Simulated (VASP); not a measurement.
# CaMg3 (I4/mmm) in VASP: a series of runs, part 2 of 2

VASP 6.6.1. Earlier steps stand in the parts before.

**3. Single point, r2SCAN (strained)**

POSCAR

```
CaMg3
1.0
   -2.6269540813      2.6269540813      3.7016183413
    2.6269540813     -2.6269540813      3.7016183413
    2.6269540813      2.6269540813     -3.7016183413
Ca Mg
1 3
Direct
    0.0000000000      0.0000000000      0.0000000000
    0.5000000000      0.5000000000      0.0000000000
    0.2500000000      0.7500000000      0.5000000000
    0.7500000000      0.2500000000      0.5000000000
```

INCAR.step1

```
ALGO = Normal
EDIFF = 1E-4
ENCUT = 520
GGA = PE
ISMEAR = 0
LASPH = T
LCHARG = F
LREAL = F
LWAVE = T
NBANDS = 16
NELM = 100
PREC = Accurate
SIGMA = 0.1
```

INCAR.step2

```
ALGO = Normal
EDIFF = 1E-7
ENCUT = 520
ISIF = 2
ISMEAR = 0
ISTART = 1
LASPH = T
LCHARG = F
LMIXTAU = T
LREAL = F
LWAVE = F
METAGGA = R2SCAN
NBANDS = 16
NELM = 100
PREC = Accurate
SIGMA = 0.1
```

KPOINTS

```
k-points
0
Gamma
  12 12 12
```

Potentials or basis: VASP PAW PBE potentials, release 64 (Ca_sv, Mg).

The run is started by

```sh
> cat potpaw_PBE.64/Ca_sv/POTCAR potpaw_PBE.64/Mg/POTCAR > POTCAR
> cp INCAR.step1 INCAR
> mpirun -np 1 vasp_std > vasp.out
> cp INCAR.step2 INCAR
> mpirun -np 1 vasp_std > vasp.out
```

OUTCAR:

```text
EDIFF = 1E-7
   ENCUT = 520
   ISIF = 2
   ISMEAR = 0
   ISTART = 1
   LASPH = T
   LREAL = F
   METAGGA = R2SCAN
   NELM = 100
   PREC = Accurate

 ion  position               nearest neighbor table
   1  0.000  0.000  0.000-   4 3.21   3 3.21   3 3.21   4 3.21   3 3.21   4 3.21   4 3.21   3 3.21

   2  0.500  0.500  0.000-   3 3.21   4 3.21   3 3.21   4 3.21   3 3.21   4 3.21   3 3.21   4 3.21

   3  0.250  0.750  0.500-   1 3.21   2 3.21   1 3.21   2 3.21   1 3.21   2 3.21   1 3.21   2 3.21

   4  0.750  0.250  0.500-   2 3.21   1 3.21   1 3.21   2 3.21   1 3.21   2 3.21   2 3.21   1 3.21

  LATTYP: Found a body centered tetragonal cell.
 ALAT       =     5.2539081626
 C/A-ratio  =     1.4090913761

  Lattice vectors:

 A1 = (  -2.6269540813,   2.6269540813,   3.7016183413)
 A2 = (   2.6269540813,  -2.6269540813,   3.7016183413)
 A3 = (   2.6269540813,   2.6269540813,  -3.7016183413)

Analysis of symmetry for initial positions (statically):
=====================================================================
 Subroutine PRICEL returns:
 Original cell was already a primitive cell.

 Routine SETGRP: Setting up the symmetry group for a
 body centered tetragonal supercell.

 Subroutine GETGRP returns: Found 16 space group operations
 (whereof 16 operations were pure point group operations)
 out of a pool of 16 trial point group operations.

The static configuration has the point symmetry D_4h.

Analysis of symmetry for dynamics (positions and initial velocities):
=====================================================================
 Subroutine PRICEL returns:
 Original cell was already a primitive cell.

 Routine SETGRP: Setting up the symmetry group for a
 body centered tetragonal supercell.

 Subroutine GETGRP returns: Found 16 space group operations
 (whereof 16 operations were pure point group operations)
 out of a pool of 16 trial point group operations.

[... 124 lines left out ...]
     AMIX_MAG =   1.60;   BMIX_MAG =  1.00
  volume/ion in A,a.u.               =      25.54       172.38
  Fermi-wavevector in a.u.,A,eV,Ry     =   0.882394  1.667483 10.593761  0.778619
  Thomas-Fermi vector in A             =   2.003020
   LORBIT       =      0    0 simple, 1 ext, 2 COOP (PROOUT), +10 PAW based schemes
   METAGGA = R2SCAN    functional components
   LHFCALC =     F    Hartree Fock is set to
   AEXX    =    0.0000 exact exchange contribution
   IVDW    =     0    specifies the selected vdW correction
   LEPSILON=     F    determine dielectric tensor
   LRPA    =     F    only Hartree local field effects (RPA)
 non-spin polarized calculation
 Gauss-broadening in eV      SIGMA  =   0.10
  energy-cutoff  :      520.00
  volume of cell :      102.18
 maximum number of plane-waves:      2778
   NGX = 19   NGY = 19   NGZ = 19

 number of electron      15.9999998 magnetization

 Free energy of the ion-electron system (eV)
  ---------------------------------------------------
  ext. energy  EPLUGINS =         0.00000000
  ---------------------------------------------------
  free energy    TOTEN  =       -19.68512290 eV

  energy without entropy =      -19.67644228  energy(sigma->0) =      -19.68078259

 E-fermi :   2.5589     XC(G=0):  -9.0240

 val. band max:        2.5357791023   @ k =  -0.0833   0.0833   0.0000
 cond. band min:       2.5662048515   @ k =  -0.0833   0.3333   0.0833
 fundamental gap:      0.0304257492
 Fermi energy:         2.5588753754

 k-point     1 :       0.0000    0.0000    0.0000
  band No.  band energies     occupation
      1     -40.4372      2.00000
      2     -20.6032      2.00000
      3     -20.6032      2.00000
      4     -20.6022      2.00000
      5      -3.8468      2.00000
      6       2.7478      0.00756
[... 433 lines left out ...]
      3     -20.6051      2.00000
      4     -20.6041      2.00000
      5      -2.4721      2.00000
      6      -0.1981      2.00000
[... 8 lines left out ...]
     15       7.8548      0.00000
     16       7.8985      0.00000

 [... further k-points ...]

------------------------ aborting loop because EDIFF is reached ----------------------------------------

  FORCE on cell =-STRESS in cart. coord.  units (eV):
  Direction    XX          YY          ZZ          XY          YZ          ZX
  --------------------------------------------------------------------------------------
  -------------------------------------------------------------------------------------
  Total        0.2559398      0.2559398      0.2996926      0.0000000      0.0000000      0.0000000
  in kB        4.0132098      4.0132098      4.6992658      0.0000000      0.0000000      0.0000000
  external PRESSURE =       4.2418951 kB  Pullay stress =       0.0000000 kB

 VOLUME and BASIS-vectors are now :
 -----------------------------------------------------------------------------
  energy-cutoff  :      520.00
  volume of cell :      102.18
      direct lattice vectors                 reciprocal lattice vectors
    -2.626954081  2.626954081  3.701618341     0.000000000  0.190334503  0.135076054
     2.626954081 -2.626954081  3.701618341     0.190334503  0.000000000  0.135076054
     2.626954081  2.626954081 -3.701618341     0.190334503  0.190334503  0.000000000

 POSITION                                       TOTAL-FORCE (eV/Angst)
 -----------------------------------------------------------------------------------
      0.00000      0.00000      0.00000         0.000000      0.000000      0.000000
      0.00000      0.00000      3.70162         0.000000      0.000000      0.000000
      2.62695      0.00000      1.85081         0.000000     -0.000000      0.000000
      0.00000      2.62695      1.85081        -0.000000      0.000000     -0.000000
 -----------------------------------------------------------------------------------
    total drift:                               -0.000000     -0.000000      0.000000

  FREE ENERGIE OF THE ION-ELECTRON SYSTEM (eV)
  ---------------------------------------------------
  free  energy   TOTEN  =       -19.6851228956 eV

  energy  without entropy=      -19.6764422820  energy(sigma->0) =      -19.68078259
```

OUTCAR.step1:

```text
EDIFF = 1E-4
   ENCUT = 520
   GGA = PE
   ISMEAR = 0
[... 688 lines left out ...]
      0.00000      0.00000      0.00000         0.000000      0.000000      0.000000
      0.00000      0.00000      3.70162         0.000000      0.000000      0.000000
      2.62695      0.00000      1.85081        -0.000000      0.000000      0.000000
      0.00000      2.62695      1.85081         0.000000     -0.000000     -0.000000
 -----------------------------------------------------------------------------------
    total drift:                               -0.000000     -0.000000     -0.000000

  FREE ENERGIE OF THE ION-ELECTRON SYSTEM (eV)
  ---------------------------------------------------
  free  energy   TOTEN  =        -6.6570227305 eV

  energy  without entropy=       -6.6468098017  energy(sigma->0) =       -6.65191627
```

Wall time 14 min (1 thread of Intel Xeon Platinum 8488C (Sapphire Rapids), shared host); peak memory 0.46 GiB.

Results:

```yaml
Free_energy: -19.6851 eV
Pressure: 0.4 GPa
Band_gap_on_the_k_mesh: zero (bands 8 and 9 overlap by 1.40 eV)
```

Caveat: the cell differs from its parent crystal (strained); the PAW data sets were made with another functional, which shifts forces and pressure a little.

The gap in the log of VASP goes by the Fermi energy; the results here count the filled bands.